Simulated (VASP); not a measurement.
# LuNi3 (Pm-3m) in VASP: notebook, part 2 of 2

VASP 6.6.1. Earlier steps stand in the parts before.

**3. Single point, PBEsol, collinear spin, typed start**

File INCAR:

```
  PREC = Accurate
  ENCUT = 520
  EDIFF = 1E-6
  ISMEAR = -1
  SIGMA = 0.05
  LREAL = F
  LASPH = T
  NELM = 150
  ALGO = Normal
  ISIF = 2
  LWAVE = F
  LCHARG = F
  ISPIN = 2
  MAGMOM = 0 1.5 1.5 1.5
  LORBIT = 11
  LMAXMIX = 4
  GGA = PS
  NBANDS = 40
```

File KPOINTS:

```
regular mesh
0
Gamma
  6 6 6
```

File POSCAR:

```
LuNi3
1.0
    3.7901400000      0.0000000000      0.0000000000
    0.0000000000      3.7901400000      0.0000000000
    0.0000000000      0.0000000000      3.7901400000
Lu Ni
1 3
Direct
    0.0000000000      0.0000000000      0.0000000000
    0.0000000000      0.5000000000      0.5000000000
    0.5000000000      0.0000000000      0.5000000000
    0.5000000000      0.5000000000      0.0000000000
```

Potentials or basis: VASP PAW PBE potentials, release 64 (Lu, Ni).

Launch:

```sh
$ cat potpaw_PBE.64/Lu/POTCAR potpaw_PBE.64/Ni/POTCAR > POTCAR
$ mpirun -np 1 vasp_std > vasp.out
```

OUTCAR:

```text
PREC = Accurate
   ENCUT = 520
   EDIFF = 1E-6
   ISMEAR = -1
   LREAL = F
   LASPH = T
   NELM = 150
   ISIF = 2
   ISPIN = 2
   LORBIT = 11
   GGA = PS

 ion  position               nearest neighbor table
   1  0.000  0.000  0.000-   2 2.68   3 2.68   4 2.68   2 2.68   3 2.68   2 2.68   4 2.68   2 2.68
                             3 2.68   4 2.68   3 2.68   4 2.68
   2  0.000  0.500  0.500-   1 2.68   3 2.68   4 2.68   1 2.68   4 2.68   1 2.68   3 2.68   1 2.68
                             3 2.68   4 2.68   4 2.68   3 2.68
   3  0.500  0.000  0.500-   1 2.68   2 2.68   4 2.68   1 2.68   4 2.68   2 2.68   4 2.68   4 2.68
                             1 2.68   2 2.68   1 2.68   2 2.68
   4  0.500  0.500  0.000-   1 2.68   2 2.68   3 2.68   2 2.68   3 2.68   1 2.68   3 2.68   3 2.68
                             1 2.68   2 2.68   2 2.68   1 2.68

  LATTYP: Found a simple cubic cell.
 ALAT       =     3.7901400000

  Lattice vectors:
[... 1886 lines left out ...]

  FORCE on cell =-STRESS in cart. coord.  units (eV):
  Direction    XX          YY          ZZ          XY          YZ          ZX
  --------------------------------------------------------------------------------------
  -------------------------------------------------------------------------------------
  Total       -1.5680423     -1.5680423     -1.5680423     -0.0000000     -0.0000000      0.0000000
  in kB      -46.1426569    -46.1426569    -46.1426569     -0.0000000     -0.0000000      0.0000000
  external PRESSURE =     -46.1426569 kB  Pullay stress =       0.0000000 kB

 VOLUME and BASIS-vectors are now :
 -----------------------------------------------------------------------------
  energy-cutoff  :      520.00
  volume of cell :       54.45
      direct lattice vectors                 reciprocal lattice vectors
     3.790140000  0.000000000  0.000000000     0.263842497  0.000000000  0.000000000
     0.000000000  3.790140000  0.000000000     0.000000000  0.263842497  0.000000000
     0.000000000  0.000000000  3.790140000     0.000000000  0.000000000  0.263842497

 POSITION                                       TOTAL-FORCE (eV/Angst)
 -----------------------------------------------------------------------------------
      0.00000      0.00000      0.00000         0.000000      0.000000      0.000000
      0.00000      1.89507      1.89507         0.000000      0.000000      0.000000
      1.89507      0.00000      1.89507         0.000000      0.000000      0.000000
      1.89507      1.89507      0.00000         0.000000      0.000000      0.000000
 -----------------------------------------------------------------------------------
    total drift:                               -0.000000      0.000000      0.000000

  FREE ENERGIE OF THE ION-ELECTRON SYSTEM (eV)
  ---------------------------------------------------
  free  energy   TOTEN  =       -24.5826583074 eV

  energy  without entropy=      -24.5473154332  energy(sigma->0) =      -24.56498687

 total charge

# of ion       s       p       d       f       tot
--------------------------------------------------
    1        2.366   6.121   1.115  14.043  23.646
    2        0.496   0.388   8.377   0.000   9.262
    3        0.496   0.388   8.377   0.000   9.262
    4        0.496   0.388   8.377   0.000   9.262
--------------------------------------------------
tot          3.856   7.286  26.248  14.043  51.434

 magnetization (x)

# of ion       s       p       d       f       tot
--------------------------------------------------
    1       -0.002  -0.005  -0.033  -0.002  -0.042
    2       -0.003  -0.008   0.216   0.000   0.205
    3       -0.003  -0.008   0.216   0.000   0.205
    4       -0.003  -0.008   0.216   0.000   0.205
--------------------------------------------------
tot         -0.011  -0.028   0.615  -0.002   0.574
```

stdout:

```text
POSCAR found type information on POSCAR LuNi
 POSCAR found :  2 types and       4 ions
 scaLAPACK will be used
 -----------------------------------------------------------------------------
|                                                                             |
|                                                                             |
|     You enforced a specific xc type in the INCAR file but a different       |
|     I HOPE YOU KNOW WHAT YOU ARE DOING!                                     |
|                                                                             |
 -----------------------------------------------------------------------------

 LDA part: xc-table for (Slater+PW92), standard interpolation
 POSCAR, INCAR and KPOINTS ok, starting setup
 FFT: planning ... GRIDC
 FFT: planning ... GRID_SOFT
 FFT: planning ... GRID
 WAVECAR not read
 entering main loop
```

It used 82 s of CPU time on 1 thread of Intel Xeon 6975P-C, with other jobs on the host, which was overloaded at the time.

What came out:

```yaml
Free_energy: -24.5827 eV
Pressure: -4.6 GPa
Band_gap_on_the_k_mesh: none (metal or under the smearing width)
Net_moment: 0.54 μB per cell
Site_moments: Lu -0.04; Ni +0.20 μB
Valence_electrons_inside_the_program's_atomic_spheres: Lu 23.65; Ni 9.26
```

Caveat: the PAW data sets were made with another functional, which shifts forces and pressure a little; spin-orbit coupling is left out, which moves the levels of the heavy elements.

**4. Single point, PBEsol, collinear spin, typed start**

File INCAR:

```
SYSTEM = LuNi3
  ALGO = Normal
  EDIFF = 1E-6
  ENCUT = 520
  GGA = PS
  ISIF = 2
  ISMEAR = -1
  ISPIN = 2
  LASPH = .TRUE.
  LCHARG = .TRUE.
  LELF = .TRUE.
  LMAXMIX = 4
  LORBIT = 11
  LREAL = .FALSE.
  LVHAR = .TRUE.
  LWAVE = .FALSE.
  MAGMOM = 0 1.5 1.5 1.5
  NBANDS = 40
  NELM = 150
  PREC = Accurate
  SIGMA = 0.025
```

File KPOINTS:

```
k-points
0
G
  6 6 6
  0 0 0
```

POSCAR is that of step 3.

Launch:

```sh
$ cat potpaw_PBE.64/Lu/POTCAR potpaw_PBE.64/Ni/POTCAR > POTCAR
$ mpirun -np 1 vasp_std > vasp.out
```

Run time: 2.5 min. Hardware: 1 thread of Intel Xeon 6975P-C, shared host; peak memory 0.23 GiB.

Results (log left out):

```yaml
Free_energy: -24.5696 eV
Pressure: -4.6 GPa
Band_gap_on_the_k_mesh: none (metal or under the smearing width)
Net_moment: 0.59 μB per cell
Site_moments: Lu -0.05; Ni +0.23 μB
Valence_electrons_inside_the_program's_atomic_spheres: Lu 23.65; Ni 9.26
```

Levels at points of the mesh, in eV from the Fermi level:
Spin up:
```
           k point  band 24  band 25  band 26  band 27  band 28  band 29  band 30  band 31  band 32  band 33
(0.00, 0.00, 0.00)    -0.29    -0.12    -0.12    -0.12     3.12     3.12     3.27     3.27     3.27     6.55
(0.50, 0.00, 0.00)    -0.92    -0.89    -0.89    -0.41    -0.12     2.21     2.21     2.61     5.65     6.37
(0.50, 0.50, 0.00)    -1.05    -0.96    -0.96    -0.81    -0.79     1.26     1.26     3.27     3.27     6.09
(0.50, 0.50, 0.50)    -0.27    -0.27    -0.27    -0.01     1.51     1.51     1.51     1.95     1.95     1.95
```
Spin down:
| k point | band 23 | band 24 | band 25 | band 26 | band 27 | band 28 | band 29 | band 30 | band 31 | band 32 |
| --- | --- | --- | --- | --- | --- | --- | --- | --- | --- | --- |
| (0.00, 0.00, 0.00) | -0.34 | -0.07 | 0.24 | 0.24 | 0.24 | 3.21 | 3.21 | 3.24 | 3.24 | 3.24 |
| (0.50, 0.00, 0.00) | -0.75 | -0.69 | -0.68 | -0.68 | -0.24 | 0.24 | 2.26 | 2.26 | 2.69 | 5.61 |
| (0.50, 0.50, 0.00) | -1.00 | -0.99 | -0.80 | -0.80 | -0.63 | -0.47 | 1.47 | 1.47 | 3.31 | 3.31 |
| (0.50, 0.50, 0.50) | -0.97 | -0.03 | 0.05 | 0.05 | 0.05 | 1.47 | 1.47 | 1.47 | 2.15 | 2.15 |

Caveat: the PAW data sets were made with another functional, which shifts forces and pressure a little; spin-orbit coupling is left out, which moves the levels of the heavy elements.
